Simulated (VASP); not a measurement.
# Si (P6/mmm) in VASP: notebook

Si is run at these levels: PBE; tasks: single point.

All numbers are computed with VASP 6.6.1; they aren't measurements. Logs are shortened: lines on timing, memory, paths and dates and some standing lists are left out, and cuts for length are marked.

## 1. The cell of the first run

It takes space group P6/mmm (No. 191, hexagonal). Conventional cell: a = 2.560 Å, b = 2.560 Å, c = 2.404 Å, α = 90.00°, β = 90.00°, γ = 120.00°. Within 3.2 Å of Si (site symmetry 6/mmm) lie 8 Si at 2.40 to 2.56 Å.

This isn't the form of Si at room conditions, which is diamond.

## 2. Single point, PBE

INCAR reads:

```
  ALGO = Normal
  EDIFF = 1E-6
  ENCUT = 500
  GGA = PE
  GGA_COMPAT = False
  ISIF = 2
  ISMEAR = 1
  LASPH = True
  LCHARG = True
  LELF = True
  LREAL = False
  LVHAR = True
  LWAVE = False
  NBANDS = 8
  NELM = 120
  PREC = Accurate
  SIGMA = 0.1
```

KPOINTS reads:

```
k-points
0
Gamma
  13 13 12
```

POSCAR reads:

```
Si
1.0
    2.5602538135      0.0000000000      0.0000000000
   -1.2801269067      2.2172446447      0.0000000000
    0.0000000000      0.0000000000      2.4042272653
Si
1
Direct
    0.0000000000      0.0000000000      0.0000000000
```

Potentials or basis: VASP PAW PBE potentials, release 64 (Si).

On the command line:

```sh
$ cat potpaw_PBE.64/Si/POTCAR > POTCAR
$ mpirun -np 1 vasp_std > vasp.out
```

OUTCAR:

```text
EDIFF = 1E-6
   ENCUT = 500
   GGA = PE
   ISIF = 2
   ISMEAR = 1
   LASPH = True
   LREAL = False
   NELM = 120
   PREC = Accurate

 ion  position               nearest neighbor table
   1  0.000  0.000  0.000-

  LATTYP: Found a hexagonal cell.
 ALAT       =     2.5602538135
 C/A-ratio  =     0.9390581717

  Lattice vectors:

 A1 = (   2.5602538135,   0.0000000000,   0.0000000000)
 A2 = (  -1.2801269067,   2.2172446447,   0.0000000000)
 A3 = (   0.0000000000,   0.0000000000,   2.4042272653)

Analysis of symmetry for initial positions (statically):
=====================================================================
 Subroutine PRICEL returns:
 Original cell was already a primitive cell.

 Routine SETGRP: Setting up the symmetry group for a
 hexagonal supercell.

 Subroutine GETGRP returns: Found 24 space group operations
 (whereof 24 operations were pure point group operations)
 out of a pool of 24 trial point group operations.

The static configuration has the point symmetry D_6h.

Analysis of symmetry for dynamics (positions and initial velocities):
=====================================================================
 Subroutine PRICEL returns:
 Original cell was already a primitive cell.

 Routine SETGRP: Setting up the symmetry group for a
 hexagonal supercell.

 Subroutine GETGRP returns: Found 24 space group operations
 (whereof 24 operations were pure point group operations)
 out of a pool of 24 trial point group operations.

The dynamic configuration has the point symmetry D_6h.

 Subroutine INISYM returns: Found 24 space group operations
 (whereof 24 operations are pure point group operations),
 and found     1 'primitive' translations

----------------------------------------------------------------------------------------

                                     Primitive cell

  volume of cell :      13.6481

  direct lattice vectors                    reciprocal lattice vectors
     2.560253814  0.000000000  0.000000000     0.390586275  0.225505111  0.000000000
    -1.280126907  2.217244645  0.000000000     0.000000000  0.451010222  0.000000000
     0.000000000  0.000000000  2.404227265     0.000000000  0.000000000  0.415934057

  length of vectors
     2.560253814  2.560253642  2.404227265     0.451010192  0.451010222  0.415934057

  position of ions in fractional coordinates (direct lattice)
     0.000000000  0.000000000  0.000000000

  ion indices of the primitive-cell ions
   primitive index   ion index
                 1           1

----------------------------------------------------------------------------------------

 KPOINTS: k-points

Automatic generation of k-mesh.
 Grid dimensions read from file:
 generate k-points for:   13   13   12

 Generating k-lattice:

  Cartesian coordinates                     Fractional coordinates (reciprocal lattice)
     0.030045098  0.017346547  0.000000000     0.076923077  0.000000000  0.000000000
     0.000000000  0.034693094  0.000000000     0.000000000  0.076923077  0.000000000
     0.000000000  0.000000000  0.034661171     0.000000000  0.000000000  0.083333333

  Length of vectors
     0.034693092  0.034693094  0.034661171

  Shift w.r.t. Gamma in fractional coordinates (k-lattice)
     0.000000000  0.000000000  0.000000000

 Subroutine IBZKPT returns following result:
 ===========================================

 Found    147 irreducible k-points:

 Following reciprocal coordinates:
            Coordinates               Weight
  0.000000  0.000000  0.000000      1.000000
  0.076923  0.000000  0.000000      6.000000
  0.153846  0.000000  0.000000      6.000000
  0.230769 -0.000000  0.000000      6.000000
  0.307692  0.000000  0.000000      6.000000
  0.384615  0.000000  0.000000      6.000000
[... 16 lines left out ...]
  0.076923  0.000000  0.083333     12.000000
  0.153846  0.000000  0.083333     12.000000
 [... further k-points ...]
   k-points           NKPTS =    147   k-points in BZ     NKDIM =    147   number of bands    NBANDS=      8
   number of dos      NEDOS =    301   number of ions     NIONS =      1
   total plane-waves  NPLWV =   7200
   dimension x,y,z NGX =    20 NGY =   20 NGZ =   18
   dimension x,y,z NGXF=    40 NGYF=   40 NGZF=   36
   ions per type =               1
   NGX,Y,Z   is equivalent  to a cutoff of  12.99, 12.99, 12.45 a.u.
   NGXF,Y,Z  is equivalent  to a cutoff of  25.97, 25.97, 24.89 a.u.
 SYSTEM =  unknown system
   PREC   = accura    normal or accurate (medium, high low for compatibility)
   ISTART =      0    job   : 0-new  1-cont  2-samecut
   ICHARG =      2    charge: 1-file 2-atom 10-const
   ISPIN  =      1    spin polarized calculation?
   LNONCOLLINEAR =      F non collinear calculations
   LSORBIT =      F    spin-orbit coupling
   LASPH  =      T    aspherical Exc in radial PAW
   ENCUT  =  500.0 eV  36.75 Ry    6.06 a.u.   4.67  4.67  4.38*2*pi/ulx,y,z
   NELM   =    120;   NELMIN=  2; NELMDL= -5     # of ELM steps
   EDIFF  = 0.1E-05   stopping-criterion for ELM
   LREAL  =      F    real-space projection
   EDIFFG = 0.1E-04   stopping-criterion for IOM
   NSW    =      0    number of steps for IOM
   IBRION =     -1    ionic relax: 0-MD 1-quasi-New 2-CG
   NFREE  =      0    steps in history (QN), initial steepest desc. (CG)
   ISIF   =      2    stress and relaxation
   ISYM   =      2    0-nonsym 1-usesym 2-fastsym
   POTIM  = 0.5000    time-step for ionic-motion
   TEBEG  =    0.0;   TEEND  =   0.0 temperature during run
   PSTRESS=    0.0 pullay stress
   NELECT =       4.0000    total number of electrons
   NUPDOWN=      -1.0000    fix difference up-down
   EMIN   =  10.00;   EMAX   =-10.00  energy-range for DOS
   EFERMI =   0.00;   METHOD = LEGACY
   ISMEAR =     1;   SIGMA  =   0.10  broadening in eV -4-tet -1-fermi 0-gaus
   EFERMI_NEDOS =   21; number of points for ismear=-14 and -15
   IALGO  =     38    algorithm
   IMIX   =      4    mixing-type and parameters
     AMIX     =   0.40;   BMIX     =  1.00
     AMIX_MAG =   1.60;   BMIX_MAG =  1.00
  volume/ion in A,a.u.               =      13.65        92.10
  Fermi-wavevector in a.u.,A,eV,Ry     =   1.087437  2.054958 16.089151  1.182519
  Thomas-Fermi vector in A             =   2.223596
   LORBIT       =      0    0 simple, 1 ext, 2 COOP (PROOUT), +10 PAW based schemes
   GGA     = PE    functional components
   LHFCALC =     F    Hartree Fock is set to
   AEXX    =    0.0000 exact exchange contribution
   IVDW    =     0    specifies the selected vdW correction
   LEPSILON=     F    determine dielectric tensor
   LRPA    =     F    only Hartree local field effects (RPA)
 non-spin polarized calculation
 Methfessel and Paxton  Order N= 1 SIGMA  =   0.10
  energy-cutoff  :      500.00
  volume of cell :       13.65
 maximum number of plane-waves:       358
 NGX is ok and might be reduce to    20
   NGX =  9   NGY =  9   NGZ =  9

 number of electron       4.0000000 magnetization

 Free energy of the ion-electron system (eV)
  ---------------------------------------------------
  ext. energy  EPLUGINS =         0.00000000
  ---------------------------------------------------
  free energy    TOTEN  =        -5.05901560 eV

  energy without entropy =       -5.05949831  energy(sigma->0) =       -5.05917650

 E-fermi :  10.7118     XC(G=0): -11.3641

 val. band max:       10.6418004753   @ k =   0.3846   0.2308   0.3333
 cond. band min:      10.7570789642   @ k =   0.3077   0.2308   0.3333
 fundamental gap:      0.1152784888
 Fermi energy:        10.7117817084

 k-point     1 :       0.0000    0.0000    0.0000
  band No.  band energies     occupation
      1      -4.1449      2.00000
      2      18.2286      0.00000
      3      19.2584      0.00000
      4      21.7932      0.00000
      5      21.7932      0.00000
      6      23.1998      0.00000
      7      23.1998      0.00000
      8      28.7221      0.00000

 k-point     2 :       0.0769    0.0000    0.0000
  band No.  band energies     occupation
      1      -3.9705      2.00000
      2      17.6383      0.00000
      3      19.4041      0.00000
      4      20.3743      0.00000
      5      20.5705      0.00000
      6      23.4832      0.00000
      7      24.7222      0.00000
      8      30.4743      0.00000

 k-point     3 :       0.1538    0.0000    0.0000
  band No.  band energies     occupation
      1      -3.4482      2.00000
      2      15.3899      0.00000
      3      19.1293      0.00000
      4      19.1850      0.00000
      5      19.8408      0.00000
      6      23.6765      0.00000
      7      27.0578      0.00000
      8      32.7948      0.00000

 k-point     4 :       0.2308   -0.0000    0.0000
  band No.  band energies     occupation
      1      -2.5813      2.00000
      2      12.4013     -0.00000
      3      17.9507      0.00000
      4      18.5040      0.00000
      5      20.5662      0.00000
      6      24.1967      0.00000
      7      29.7059      0.00000
      8      33.3128      0.00000

 k-point     5 :       0.3077    0.0000    0.0000
  band No.  band energies     occupation
      1      -1.3751      2.00000
      2       9.4456      2.00000
      3      17.0626      0.00000
      4      17.9222      0.00000
      5      21.5737      0.00000
      6      25.1781      0.00000
      7      30.9258      0.00000
      8      32.5861      0.00000
[... 177 lines left out ...]
 k-point    22 :       0.0000    0.0000    0.0833
  band No.  band energies     occupation
      1      -3.9730      2.00000
      2      15.4827      0.00000
      3      21.9261      0.00000
      4      21.9261      0.00000
      5      21.9281      0.00000
      6      23.3386      0.00000
      7      23.3386      0.00000
      8      28.8898      0.00000

 k-point    23 :       0.0769    0.0000    0.0833
  band No.  band energies     occupation
      1      -3.7987      2.00000
      2      15.4921      0.00000
      3      19.6393      0.00000
      4      20.7085      0.00000
      5      22.0406      0.00000
      6      23.9840      0.00000
      7      24.8547      0.00000
      8      30.6390      0.00000

 k-point    24 :       0.1538    0.0000    0.0833
  band No.  band energies     occupation
      1      -3.2769      2.00000
      2      14.9325      0.00000
      3      17.3408      0.00000
      4      19.2701      0.00000
      5      21.2591      0.00000
      6      24.9128      0.00000
      7      27.1825      0.00000
      8      32.5868      0.00000

 [... further k-points ...]

------------------------ aborting loop because EDIFF is reached ----------------------------------------

  FORCE on cell =-STRESS in cart. coord.  units (eV):
  Direction    XX          YY          ZZ          XY          YZ          ZX
  --------------------------------------------------------------------------------------
  -------------------------------------------------------------------------------------
  Total        1.0072702      1.0072700      1.4045807      0.0000000     -0.0000000      0.0000000
  in kB      118.2454437    118.2454226    164.8865072      0.0000000     -0.0000000      0.0000000
  external PRESSURE =     133.7924578 kB  Pullay stress =       0.0000000 kB

 VOLUME and BASIS-vectors are now :
 -----------------------------------------------------------------------------
  energy-cutoff  :      500.00
  volume of cell :       13.65
      direct lattice vectors                 reciprocal lattice vectors
     2.560253814  0.000000000  0.000000000     0.390586275  0.225505111  0.000000000
    -1.280126907  2.217244645  0.000000000     0.000000000  0.451010222  0.000000000
     0.000000000  0.000000000  2.404227265     0.000000000  0.000000000  0.415934057

 POSITION                                       TOTAL-FORCE (eV/Angst)
 -----------------------------------------------------------------------------------
      0.00000      0.00000      0.00000         0.000000      0.000000      0.000000
 -----------------------------------------------------------------------------------
    total drift:                                0.000000      0.000000      0.000000

  FREE ENERGIE OF THE ION-ELECTRON SYSTEM (eV)
  ---------------------------------------------------
  free  energy   TOTEN  =        -5.0590156012 eV

  energy  without entropy=       -5.0594983119  energy(sigma->0) =       -5.05917650
```

Wall time 16 s (1 thread of AMD EPYC 7R13, shared host); peak memory 0.09 GiB.

What came out:

| Item | Value |
| --- | --- |
| Free energy | -5.0590 eV |
| Pressure | 13.4 GPa |
| Band gap on the k mesh | zero (bands 2 and 3 overlap by 11.76 eV) |

Stress tensor (GPa, compression positive):
```
11.82  0.00  0.00
 0.00 11.82  0.00
 0.00  0.00 16.49
```

Levels at points of the mesh, in eV from the Fermi level:
```tsv
k point	band 1	band 2	band 3	band 4	band 5	band 6
(0.00, 0.00, 0.00)	-14.86	7.52	8.55	11.08	11.08	12.49
(0.00, 0.00, 0.50)	-9.56	-7.78	15.13	15.13	15.43	15.43
```

Caveat: the cell stands under pressure.

## 3. Single point, PBE

This run uses another cell than the first one, of 13.91 Å³/atom.

INCAR reads:

```
  PREC = Accurate
  ENCUT = 500
  EDIFF = 1E-6
  ISMEAR = 1
  SIGMA = 0.1
  LREAL = False
  LASPH = True
  NELM = 120
  ALGO = Normal
  ISIF = 2
  LWAVE = False
  LCHARG = False
  GGA = PE
  NBANDS = 8
  GGA_COMPAT = False
```

KPOINTS reads:

```
regular mesh
0
Gamma
  13 13 12
```

POSCAR reads:

```
Si
1.0
    2.5765616023      0.0000000000      0.0000000000
   -1.2882808011      2.2313676028      0.0000000000
    0.0000000000      0.0000000000      2.4195412276
Si
1
Direct
    0.0000000000      0.0000000000      0.0000000000
```

Potentials or basis: VASP PAW PBE potentials, release 64 (Si).

On the command line:

```sh
$ cat potpaw_PBE.64/Si/POTCAR > POTCAR
$ mpirun -np 1 vasp_std > vasp.out
```

OUTCAR:

```text
PREC = Accurate
   ENCUT = 500
   EDIFF = 1E-6
   ISMEAR = 1
   LREAL = False
   LASPH = True
   NELM = 120
   ISIF = 2
   GGA = PE

 ion  position               nearest neighbor table
   1  0.000  0.000  0.000-

  LATTYP: Found a hexagonal cell.
 ALAT       =     2.5765616023
 C/A-ratio  =     0.9390581717

  Lattice vectors:

 A1 = (   2.5765616023,   0.0000000000,   0.0000000000)
 A2 = (  -1.2882808011,   2.2313676028,   0.0000000000)
 A3 = (   0.0000000000,   0.0000000000,   2.4195412276)

Analysis of symmetry for initial positions (statically):
=====================================================================
 Subroutine PRICEL returns:
 Original cell was already a primitive cell.

 Routine SETGRP: Setting up the symmetry group for a
 hexagonal supercell.

 Subroutine GETGRP returns: Found 24 space group operations
 (whereof 24 operations were pure point group operations)
 out of a pool of 24 trial point group operations.

The static configuration has the point symmetry D_6h.

Analysis of symmetry for dynamics (positions and initial velocities):
=====================================================================
[... 161 lines left out ...]
 fundamental gap:      0.0889178666
 Fermi energy:        10.4485966874

 k-point     1 :       0.0000    0.0000    0.0000
  band No.  band energies     occupation
      1      -4.2265      2.00000
      2      17.9561      0.00000
      3      18.8576      0.00000
      4      21.3161      0.00000
      5      21.3161      0.00000
      6      22.8635      0.00000
      7      22.8635      0.00000
      8      28.3416      0.00000
[... 243 lines left out ...]
 k-point    24 :       0.1538    0.0000    0.0833
  band No.  band energies     occupation
      1      -3.3699      2.00000
      2      14.6365      0.00000
      3      17.0021      0.00000
      4      18.8789      0.00000
      5      20.9003      0.00000
      6      24.4783      0.00000
      7      26.7442      0.00000
      8      32.0302      0.00000

 [... further k-points ...]

------------------------ aborting loop because EDIFF is reached ----------------------------------------

  FORCE on cell =-STRESS in cart. coord.  units (eV):
  Direction    XX          YY          ZZ          XY          YZ          ZX
  --------------------------------------------------------------------------------------
  -------------------------------------------------------------------------------------
  Total        0.7814877      0.7814876      1.1591598      0.0000000      0.0000000      0.0000000
  in kB       90.0094366     90.0094206    133.5085894      0.0000000      0.0000000      0.0000000
  external PRESSURE =     104.5091489 kB  Pullay stress =       0.0000000 kB

 VOLUME and BASIS-vectors are now :
 -----------------------------------------------------------------------------
  energy-cutoff  :      500.00
  volume of cell :       13.91
      direct lattice vectors                 reciprocal lattice vectors
     2.576561602  0.000000000  0.000000000     0.388114144  0.224077825  0.000000000
    -1.288280801  2.231367603  0.000000000     0.000000000  0.448155651  0.000000000
     0.000000000  0.000000000  2.419541228     0.000000000  0.000000000  0.413301492

 POSITION                                       TOTAL-FORCE (eV/Angst)
 -----------------------------------------------------------------------------------
      0.00000      0.00000      0.00000         0.000000      0.000000      0.000000
 -----------------------------------------------------------------------------------
    total drift:                               -0.000000     -0.000000      0.000000

  FREE ENERGIE OF THE ION-ELECTRON SYSTEM (eV)
  ---------------------------------------------------
  free  energy   TOTEN  =        -5.0785128396 eV

  energy  without entropy=       -5.0788272820  energy(sigma->0) =       -5.07861765
```

OSZICAR:

```text
N       E                     dE             d eps       ncg     rms          rms(c)
DAV:   1    -0.237994854352E+01   -0.23799E+01   -0.17571E+03  2552   0.363E+02
DAV:   2    -0.507283018495E+01   -0.26929E+01   -0.26185E+01  3480   0.306E+01
DAV:   3    -0.508767244461E+01   -0.14842E-01   -0.14825E-01  2648   0.247E+00
DAV:   4    -0.508768826758E+01   -0.15823E-04   -0.15823E-04  3888   0.888E-02
DAV:   5    -0.508768826923E+01   -0.16495E-08   -0.18480E-08  2664   0.619E-04    0.329E+00
DAV:   6    -0.508208920807E+01    0.55991E-02   -0.22029E-03  2920   0.228E-01    0.190E+00
DAV:   7    -0.507853644676E+01    0.35528E-02   -0.49114E-03  2720   0.357E-01    0.168E-01
DAV:   8    -0.507851874832E+01    0.17698E-04   -0.27403E-04  2944   0.899E-02    0.455E-02
DAV:   9    -0.507851303371E+01    0.57146E-05   -0.18028E-05  3176   0.234E-02    0.180E-02
DAV:  10    -0.507851283963E+01    0.19408E-06   -0.79942E-07  2128   0.632E-03
   1 F= -.50785128E+01 E0= -.50786177E+01  d E =0.314442E-03
```

It took 12 s on 1 thread of AMD EPYC 7R13, shared host; peak memory 0.09 GiB.

What came out:

* Free energy: -5.0785 eV
* Pressure: 10.5 GPa
* Band gap on the k mesh: zero (bands 2 and 3 overlap by 11.66 eV)

Stress tensor (GPa, compression positive):
```
 9.00  0.00  0.00
 0.00  9.00  0.00
 0.00  0.00 13.35
```

Caveat: the cell stands under pressure.
